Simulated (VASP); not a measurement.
# TiNCl (Pmmn) in VASP: a series of runs

TiNCl is run at these levels: LDA, BLYP, r2SCAN; tasks: single point.

Everything below comes from runs of VASP 6.6.1. Logs are shortened: lines on timing, memory, paths and dates and some standing lists are left out, and cuts for length are marked.

### 1 The cell of the first run

The structure is orthorhombic, space group Pmmn (No. 59). The conventional cell has a = 3.258 Å, b = 3.937 Å, c = 7.803 Å, α = 90.00°, β = 90.00°, γ = 90.00°. Ti (site symmetry mm2) has 4 N at 2.01 Å and 2 Cl at 2.42 Å within 2.7 Å. N (site symmetry mm2) has 4 Ti at 2.01 Å and 4 N at 2.67 Å within 2.7 Å. Cl (site symmetry mm2) has 2 Ti at 2.42 Å and 5 N at 2.97 to 3.36 Å and 2 Cl at 3.26 Å within 3.4 Å.

### 2 Single point, LDA

The input, INCAR:

```
SYSTEM = TiNCl
  PREC = Accurate
  ENCUT = 520
  EDIFF = 1E-6
  ISMEAR = -1
  SIGMA = 0.1
  LREAL = .FALSE.
  LASPH = .TRUE.
  NELM = 100
  ALGO = Normal
  ISIF = 2
  LWAVE = .FALSE.
  LCHARG = .TRUE.
  LELF = .TRUE.
  LVHAR = .TRUE.
  NBANDS = 33
```

The input, KPOINTS:

```
regular mesh
0
G
  6 6 4
  0 0 0
```

The input, POSCAR:

```
TiNCl
1.0
    3.2580000000      0.0000000000      0.0000000000
    0.0000000000      3.9370000000      0.0000000000
    0.0000000000      0.0000000000      7.8030000000
Ti N Cl
2 2 2
Direct
    0.0000000000      0.5000000000      0.1000000000
    0.5000000000      0.0000000000      0.9000000000
    0.5000000000      0.5000000000      0.9500000000
    0.0000000000      0.0000000000      0.0500000000
    0.5000000000      0.5000000000      0.3300000000
    0.0000000000      0.0000000000      0.6700000000
```

Potentials or basis: VASP PAW LDA potentials, release 64 (Ti_sv, N, Cl).

Run with:

```
> cat potpaw_LDA.64/Ti_sv/POTCAR potpaw_LDA.64/N/POTCAR potpaw_LDA.64/Cl/POTCAR > POTCAR
> mpirun -np 1 vasp_std > vasp.out
```

OUTCAR:

```text
SYSTEM = TiNCl
   PREC = Accurate
   ENCUT = 520
   EDIFF = 1E-6
   ISMEAR = -1
   LREAL = .FALSE.
   LASPH = .TRUE.
   NELM = 100
   ISIF = 2

 ion  position               nearest neighbor table
   1  0.000  0.500  0.100-   3 2.01   3 2.01   4 2.01   4 2.01   5 2.42   5 2.42
   2  0.500  0.000  0.900-   4 2.01   4 2.01   3 2.01   3 2.01   6 2.42   6 2.42
   3  0.500  0.500  0.950-   1 2.01   1 2.01   2 2.01   2 2.01
   4  0.000  0.000  0.050-   2 2.01   2 2.01   1 2.01   1 2.01
   5  0.500  0.500  0.330-   1 2.42   1 2.42
   6  0.000  0.000  0.670-   2 2.42   2 2.42

  LATTYP: Found a simple orthorhombic cell.
 ALAT       =     3.2580000000
 B/A-ratio  =     1.2084100675
 C/A-ratio  =     2.3950276243

  Lattice vectors:

 A1 = (   3.2580000000,   0.0000000000,   0.0000000000)
 A2 = (   0.0000000000,   3.9370000000,   0.0000000000)
 A3 = (   0.0000000000,   0.0000000000,   7.8030000000)

Analysis of symmetry for initial positions (statically):
=====================================================================
 Subroutine PRICEL returns:
 Original cell was already a primitive cell.

 Routine SETGRP: Setting up the symmetry group for a
 simple orthorhombic supercell.

 Subroutine GETGRP returns: Found  8 space group operations
 (whereof  4 operations were pure point group operations)
 out of a pool of  8 trial point group operations.

The static configuration has the point symmetry C_2v.
 The point group associated with its full space group is D_2h.

Analysis of symmetry for dynamics (positions and initial velocities):
=====================================================================
 Subroutine PRICEL returns:
 Original cell was already a primitive cell.

 Routine SETGRP: Setting up the symmetry group for a
 simple orthorhombic supercell.

 Subroutine GETGRP returns: Found  8 space group operations
 (whereof  4 operations were pure point group operations)
 out of a pool of  8 trial point group operations.

The dynamic configuration has the point symmetry C_2v.
 The point group associated with its full space group is D_2h.

 Subroutine INISYM returns: Found  8 space group operations
 (whereof  4 operations are pure point group operations),
 and found     1 'primitive' translations

----------------------------------------------------------------------------------------

                                     Primitive cell

  volume of cell :     100.0871

  direct lattice vectors                    reciprocal lattice vectors
     3.258000000  0.000000000  0.000000000     0.306936771  0.000000000  0.000000000
     0.000000000  3.937000000  0.000000000     0.000000000  0.254000508  0.000000000
     0.000000000  0.000000000  7.803000000     0.000000000  0.000000000  0.128155837

  length of vectors
     3.258000000  3.937000000  7.803000000     0.306936771  0.254000508  0.128155837

  position of ions in fractional coordinates (direct lattice)
     0.000000000  0.500000000  0.100000000
     0.500000000  0.000000000  0.900000000
     0.500000000  0.500000000  0.950000000
     0.000000000  0.000000000  0.050000000
     0.500000000  0.500000000  0.330000000
     0.000000000  0.000000000  0.670000000

  ion indices of the primitive-cell ions
   primitive index   ion index
                 1           1
                 2           2
                 3           3
                 4           4
                 5           5
                 6           6

----------------------------------------------------------------------------------------

 KPOINTS: regular mesh

Automatic generation of k-mesh.
 Grid dimensions read from file:
 generate k-points for:    6    6    4

 Generating k-lattice:

  Cartesian coordinates                     Fractional coordinates (reciprocal lattice)
     0.051156129  0.000000000  0.000000000     0.166666667  0.000000000  0.000000000
     0.000000000  0.042333418  0.000000000     0.000000000  0.166666667  0.000000000
     0.000000000  0.000000000  0.032038959     0.000000000  0.000000000  0.250000000

  Length of vectors
     0.051156129  0.042333418  0.032038959

  Shift w.r.t. Gamma in fractional coordinates (k-lattice)
     0.000000000  0.000000000  0.000000000

 Subroutine IBZKPT returns following result:
 ===========================================

 Found     48 irreducible k-points:

 Following reciprocal coordinates:
            Coordinates               Weight
  0.000000  0.000000  0.000000      1.000000
  0.166667  0.000000  0.000000      2.000000
  0.333333  0.000000  0.000000      2.000000
  0.500000  0.000000  0.000000      1.000000
  0.000000  0.166667  0.000000      2.000000
  0.166667  0.166667  0.000000      4.000000
[... 16 lines left out ...]
  0.333333  0.166667  0.250000      8.000000
  0.500000  0.166667  0.250000      4.000000
 [... further k-points ...]
   k-points           NKPTS =     48   k-points in BZ     NKDIM =     48   number of bands    NBANDS=     33
   number of dos      NEDOS =    301   number of ions     NIONS =      6
   total plane-waves  NPLWV =  43200
   dimension x,y,z NGX =    24 NGY =   30 NGZ =   60
   dimension x,y,z NGXF=    48 NGYF=   60 NGZF=  120
   ions per type =               2   2   2
   NGX,Y,Z   is equivalent  to a cutoff of  12.25, 12.67, 12.78 a.u.
   NGXF,Y,Z  is equivalent  to a cutoff of  24.49, 25.34, 25.57 a.u.
 SYSTEM =  TiNCl
   PREC   = accura    normal or accurate (medium, high low for compatibility)
   ISTART =      0    job   : 0-new  1-cont  2-samecut
   ICHARG =      2    charge: 1-file 2-atom 10-const
   ISPIN  =      1    spin polarized calculation?
   LNONCOLLINEAR =      F non collinear calculations
   LSORBIT =      F    spin-orbit coupling
   LASPH  =      T    aspherical Exc in radial PAW
   ENCUT  =  520.0 eV  38.22 Ry    6.18 a.u.   6.06  7.32 14.51*2*pi/ulx,y,z
   NELM   =    100;   NELMIN=  2; NELMDL= -5     # of ELM steps
   EDIFF  = 0.1E-05   stopping-criterion for ELM
   LREAL  =      F    real-space projection
[... 7 lines left out ...]
   TEBEG  =    0.0;   TEEND  =   0.0 temperature during run
   PSTRESS=    0.0 pullay stress
   NELECT =      48.0000    total number of electrons
   NUPDOWN=      -1.0000    fix difference up-down
   EMIN   =  10.00;   EMAX   =-10.00  energy-range for DOS
   EFERMI =   0.00;   METHOD = LEGACY
   ISMEAR =    -1;   SIGMA  =   0.10  broadening in eV -4-tet -1-fermi 0-gaus
   EFERMI_NEDOS =   21; number of points for ismear=-14 and -15
   IALGO  =     38    algorithm
   IMIX   =      4    mixing-type and parameters
     AMIX     =   0.40;   BMIX     =  1.00
     AMIX_MAG =   1.60;   BMIX_MAG =  1.00
  volume/ion in A,a.u.               =      16.68       112.57
  Fermi-wavevector in a.u.,A,eV,Ry     =   1.281433  2.421557 22.341723  1.642070
  Thomas-Fermi vector in A             =   2.413803
   LORBIT       =      0    0 simple, 1 ext, 2 COOP (PROOUT), +10 PAW based schemes
   GGA     = CA    functional components
   LHFCALC =     F    Hartree Fock is set to
   AEXX    =    0.0000 exact exchange contribution
   IVDW    =     0    specifies the selected vdW correction
   LEPSILON=     F    determine dielectric tensor
   LRPA    =     F    only Hartree local field effects (RPA)
 non-spin polarized calculation
  energy-cutoff  :      520.00
  volume of cell :      100.09
 maximum number of plane-waves:      2720
   NGX = 13   NGY = 15   NGZ = 29

 number of electron      48.0000004 magnetization

 Free energy of the ion-electron system (eV)
  ---------------------------------------------------
  ext. energy  EPLUGINS =         0.00000000
  ---------------------------------------------------
  free energy    TOTEN  =       -49.70102792 eV

  energy without entropy =      -49.69812170  energy(sigma->0) =      -49.69957481

 E-fermi :   3.8970     XC(G=0): -10.1870

 val. band max:        3.6399616718   @ k =   0.0000   0.0000   0.0000
 cond. band min:       4.1559495935   @ k =   0.0000   0.0000   0.0000
 fundamental gap:      0.5159879217
 Fermi energy:         3.8969729434

 k-point     1 :       0.0000    0.0000    0.0000
  band No.  band energies     occupation
      1     -53.0059      2.00000
      2     -52.9335      2.00000
      3     -29.7532      2.00000
      4     -29.7196      2.00000
      5     -29.6070      2.00000
      6     -29.6008      2.00000
[... 25 lines left out ...]
     32       8.0731      0.00000
     33       8.1843      0.00000

 k-point     2 :       0.1667    0.0000    0.0000
  band No.  band energies     occupation
      1     -52.9978      2.00000
      2     -52.9350      2.00000
      3     -29.7518      2.00000
      4     -29.6997      2.00000
      5     -29.6748      2.00000
      6     -29.5714      2.00000
[... 25 lines left out ...]
     32       7.9451      0.00000
     33       8.1929      0.00000

 k-point     3 :       0.3333    0.0000    0.0000
  band No.  band energies     occupation
      1     -52.9779      2.00000
      2     -52.9417      2.00000
      3     -29.7693      2.00000
      4     -29.7601      2.00000
      5     -29.6477      2.00000
      6     -29.5623      2.00000
[... 25 lines left out ...]
     32       7.7616      0.00000
     33       8.0720      0.00000

 k-point     4 :       0.5000    0.0000    0.0000
  band No.  band energies     occupation
      1     -52.9565      2.00000
      2     -52.9565      2.00000
      3     -29.7956      2.00000
      4     -29.7956      2.00000
      5     -29.5822      2.00000
      6     -29.5822      2.00000
[... 673 lines left out ...]
     32       8.1265      0.00000
     33       8.6828      0.00000

 k-point    23 :       0.3333    0.1667    0.2500
  band No.  band energies     occupation
      1     -52.9753      2.00000
      2     -52.9438      2.00000
      3     -29.7784      2.00000
      4     -29.7657      2.00000
      5     -29.6716      2.00000
      6     -29.5847      2.00000
[... 25 lines left out ...]
     32       7.7874      0.00000
     33       8.6849      0.00000

 k-point    24 :       0.5000    0.1667    0.2500
  band No.  band energies     occupation
      1     -52.9562      2.00000
      2     -52.9562      2.00000
      3     -29.8039      2.00000
      4     -29.8039      2.00000
      5     -29.6185      2.00000
      6     -29.6185      2.00000
[... 25 lines left out ...]
     32       7.6176      0.00000
     33       8.5929      0.00000

 [... further k-points ...]

------------------------ aborting loop because EDIFF is reached ----------------------------------------

  FORCE on cell =-STRESS in cart. coord.  units (eV):
  Direction    XX          YY          ZZ          XY          YZ          ZX
  --------------------------------------------------------------------------------------
  -------------------------------------------------------------------------------------
  Total       -3.5297380     -3.4364305     -1.9853774      0.0000000      0.0000000      0.0000000
  in kB      -56.5034473    -55.0097976    -31.7815852      0.0000000      0.0000000      0.0000000
  external PRESSURE =     -47.7649434 kB  Pullay stress =       0.0000000 kB

 VOLUME and BASIS-vectors are now :
 -----------------------------------------------------------------------------
  energy-cutoff  :      520.00
  volume of cell :      100.09
      direct lattice vectors                 reciprocal lattice vectors
     3.258000000  0.000000000  0.000000000     0.306936771  0.000000000  0.000000000
     0.000000000  3.937000000  0.000000000     0.000000000  0.254000508  0.000000000
     0.000000000  0.000000000  7.803000000     0.000000000  0.000000000  0.128155837

 POSITION                                       TOTAL-FORCE (eV/Angst)
 -----------------------------------------------------------------------------------
      0.00000      1.96850      0.78030         0.000000      0.000000     -0.738692
      1.62900      0.00000      7.02270         0.000000      0.000000      0.738692
      1.62900      1.96850      7.41285         0.000000      0.000000      0.288699
      0.00000      0.00000      0.39015         0.000000      0.000000     -0.288699
      1.62900      1.96850      2.57499         0.000000      0.000000     -0.016854
      0.00000      0.00000      5.22801         0.000000      0.000000      0.016854
 -----------------------------------------------------------------------------------
    total drift:                                0.000000      0.000000      0.000000

  FREE ENERGIE OF THE ION-ELECTRON SYSTEM (eV)
  ---------------------------------------------------
  free  energy   TOTEN  =       -49.7010279211 eV

  energy  without entropy=      -49.6981217011  energy(sigma->0) =      -49.69957481
```

It took 59 s on 1 thread of Intel Xeon 6975P-C (Granite Rapids), shared host; peak memory 0.26 GiB.

Results:

| Quantity | Value |
| --- | --- |
| Free energy | -49.7010 eV |
| Pressure | -4.8 GPa |
| Largest force | 0.739 eV/Å |
| Band gap on the k mesh | 0.52 eV |

Forces in eV/Å, atoms in the order of the input:
```
Ti   0.000  0.000 -0.739
Ti   0.000  0.000  0.739
N    0.000  0.000  0.289
N    0.000  0.000 -0.289
Cl   0.000  0.000 -0.017
Cl   0.000  0.000  0.017
```

Levels at points of the mesh, in eV from the valence-band top:
```
           k point  band 21  band 22  band 23  band 24  band 25  band 26  band 27  band 28
(0.00, 0.00, 0.00)    -2.00    -1.74    -0.85     0.00     0.52     1.61     2.10     2.11
(0.50, 0.00, 0.00)    -1.79    -1.79    -1.25    -1.25     1.92     1.92     2.00     2.00
(0.00, 0.50, 0.00)    -2.19    -2.19    -1.79    -1.79     1.34     1.34     2.22     2.22
(0.50, 0.50, 0.00)    -2.39    -2.39    -2.25    -2.25     1.91     1.91     2.10     2.10
(0.00, 0.00, 0.50)    -2.25    -1.84    -0.97     0.00     0.52     1.60     2.00     2.10
(0.50, 0.00, 0.50)    -1.79    -1.79    -1.28    -1.28     1.88     1.88     1.99     1.99
(0.00, 0.50, 0.50)    -1.79    -1.79    -1.53    -1.53     1.34     1.34     2.21     2.21
(0.50, 0.50, 0.50)    -2.45    -2.45    -2.08    -2.08     1.94     1.94     2.06     2.06
```

Caveat: the cell stands under tension.

### 3 Single point, BLYP

The input, INCAR:

```
SYSTEM = TiNCl
PREC     = Accurate       ! precision mode
ENCUT    = 520            ! plane-wave cutoff, eV
EDIFF    = 1E-6           ! SCF threshold, eV
ISMEAR   = -1             ! smearing method
SIGMA    = 0.1            ! smearing width, eV
LREAL    = .False.        ! projectors in reciprocal space
LASPH    = .True.         ! aspherical terms in the spheres
NELM     = 80             ! most SCF steps
ALGO     = Normal         ! electronic algorithm
ISIF     = 2              ! what is computed and relaxed
LWAVE    = .False.        ! write WAVECAR
LCHARG   = .True.         ! write CHGCAR
GGA      = B5             ! functional
ALDAX    = 1.0          
AGGAX    = 1.0          
AGGAC    = 1.0          
ALDAC    = 0.0          
LELF     = .True.         ! ELF
LVHAR    = .True.       
NBANDS   = 33             ! bands
```

The input, KPOINTS:

```
Automatic mesh
0
Gamma
  6 6 4
  0 0 0
```

POSCAR is that of step 2.

Potentials or basis: VASP PAW PBE potentials, release 64 (Ti_sv, N, Cl).

Run with:

```
> cat potpaw_PBE.64/Ti_sv/POTCAR potpaw_PBE.64/N/POTCAR potpaw_PBE.64/Cl/POTCAR > POTCAR
> mpirun -np 1 vasp_std > vasp.out
```

It took 83 s on 1 thread of Intel Xeon 6975P-C (Granite Rapids), shared host; peak memory 0.28 GiB.

It converged, with:

| Item | Value |
| --- | --- |
| Free energy | -42.3358 eV |
| Pressure | 6.7 GPa |
| Largest force | 0.656 eV/Å |
| Band gap on the k mesh | 0.65 eV |

Forces in eV/Å, atoms in the order of the input:
```
Ti   0.000  0.000 -0.265
Ti   0.000  0.000  0.265
N    0.000  0.000 -0.063
N    0.000  0.000  0.063
Cl   0.000  0.000  0.656
Cl   0.000  0.000 -0.656
```

Stress tensor (GPa, compression positive):
```
7.13 0.00 0.00
0.00 5.71 0.00
0.00 0.00 7.19
```

Levels at points of the mesh, in eV from the valence-band top:
| k point | band 21 | band 22 | band 23 | band 24 | band 25 | band 26 | band 27 | band 28 |
| --- | --- | --- | --- | --- | --- | --- | --- | --- |
| (0.00, 0.00, 0.00) | -2.00 | -1.74 | -0.86 | 0.00 | 0.65 | 1.64 | 2.14 | 2.21 |
| (0.50, 0.00, 0.00) | -1.80 | -1.80 | -1.20 | -1.20 | 1.95 | 1.95 | 2.06 | 2.06 |
| (0.00, 0.50, 0.00) | -2.14 | -2.14 | -1.79 | -1.79 | 1.40 | 1.40 | 2.24 | 2.24 |
| (0.50, 0.50, 0.00) | -2.32 | -2.32 | -2.23 | -2.23 | 1.94 | 1.94 | 2.12 | 2.12 |
| (0.00, 0.00, 0.50) | -2.21 | -1.85 | -0.98 | 0.00 | 0.65 | 1.64 | 2.05 | 2.20 |
| (0.50, 0.00, 0.50) | -1.80 | -1.80 | -1.23 | -1.23 | 1.91 | 1.91 | 2.05 | 2.05 |
| (0.00, 0.50, 0.50) | -1.78 | -1.78 | -1.53 | -1.53 | 1.40 | 1.40 | 2.23 | 2.23 |
| (0.50, 0.50, 0.50) | -2.37 | -2.37 | -2.07 | -2.07 | 1.97 | 1.97 | 2.08 | 2.08 |

Caveat: the cell stands under pressure; the PAW data sets were made with another functional, which shifts forces and pressure a little.

(Continued in part 2 of 2.)
